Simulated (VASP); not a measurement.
The system is CSO.

```
C S O
1.0
     2.96012    1.70903    1.89718
    -2.96012    1.70903    1.89718
     0.00000   -3.41805    1.89718
C S O
1 1 1
Direct
  0.79866 0.79866 0.79866
  0.53046 0.53046 0.53046
  0.00107 0.00107 0.00107
```

The cell comes from a database or a generator and needn't be the stable form of this composition.

The cell isn't the ideal one: a relaxed cell with its volume scaled by 0.94.

```yaml
Program: VASP 6.6.1
Task: relaxation of shape and atoms at fixed volume
Functional: rev-vdW-DF2
Potentials_or_basis: VASP PAW PBE potentials, release 64 (C, S, O)
Cutoff: 600 eV
k_mesh: 9 × 9 × 7
Occupations: gaussian, width 0.03 eV
Spin: no spin polarisation
```

At the start: pressure 5.7 GPa; volume 19.20 Å³/atom.

Problem. Where does the relaxation end?

Solution. Over 21 steps the energy falls by 18.7 meV/atom; space group R3m (No. 160, to 0.05 Å).

Step by step:
```
step  energy change (eV)  largest force (eV/Å)  pressure (GPa)
   1              0.0000                2.6016            5.68
   2              1.6784                9.7957          -19.11
   3             -0.0440                1.6861           -0.12
   4             -0.0478                1.3392            0.81
   5             -0.0482                1.2104            1.14
   6              0.1046                4.8222           -1.65
   7             -0.0560                0.0674            0.42
   8             -0.0560                0.0730            0.45
   9             -0.0560                0.0797            0.47
  10             -0.0553                0.3537            1.11
  11             -0.0560                0.0130            0.57
  12             -0.0560                0.0421            0.54
  13             -0.0560                0.0129            0.55
  14             -0.0560                0.0194            0.53
  15             -0.0560                0.0322            0.51
  16             -0.0560                0.0308            0.50
  17             -0.0561                0.0292            0.51
  18             -0.0561                0.0244            0.51
  19             -0.0561                0.0152            0.53
  20             -0.0561                0.0119            0.55
  21             -0.0561                0.0098            0.54
```

Final structure:
```
C S O
1.0
     2.94580    1.70076    1.91567
    -2.94580    1.70076    1.91567
     0.00000   -3.40151    1.91567
C S O
1 1 1
Cartesian
  0.0000 0.0000 4.5910
  0.0000 0.0000 3.0336
  0.0000 0.0000 0.0200
```

Caveat: the standard files for N, O and F lose accuracy on very short bonds; the PAW data sets were made with another functional, which shifts forces and pressure a little.

Time and hardware: the rev-vdW-DF2 relaxation behind this (3 atoms in its input) needed 9.9 min (wall time) on one MPI rank of AMD EPYC 9R45 (Zen 5). The command was `mpirun -np 1 vasp_std > vasp.out`. The host was shared with other jobs, which can slow a run.
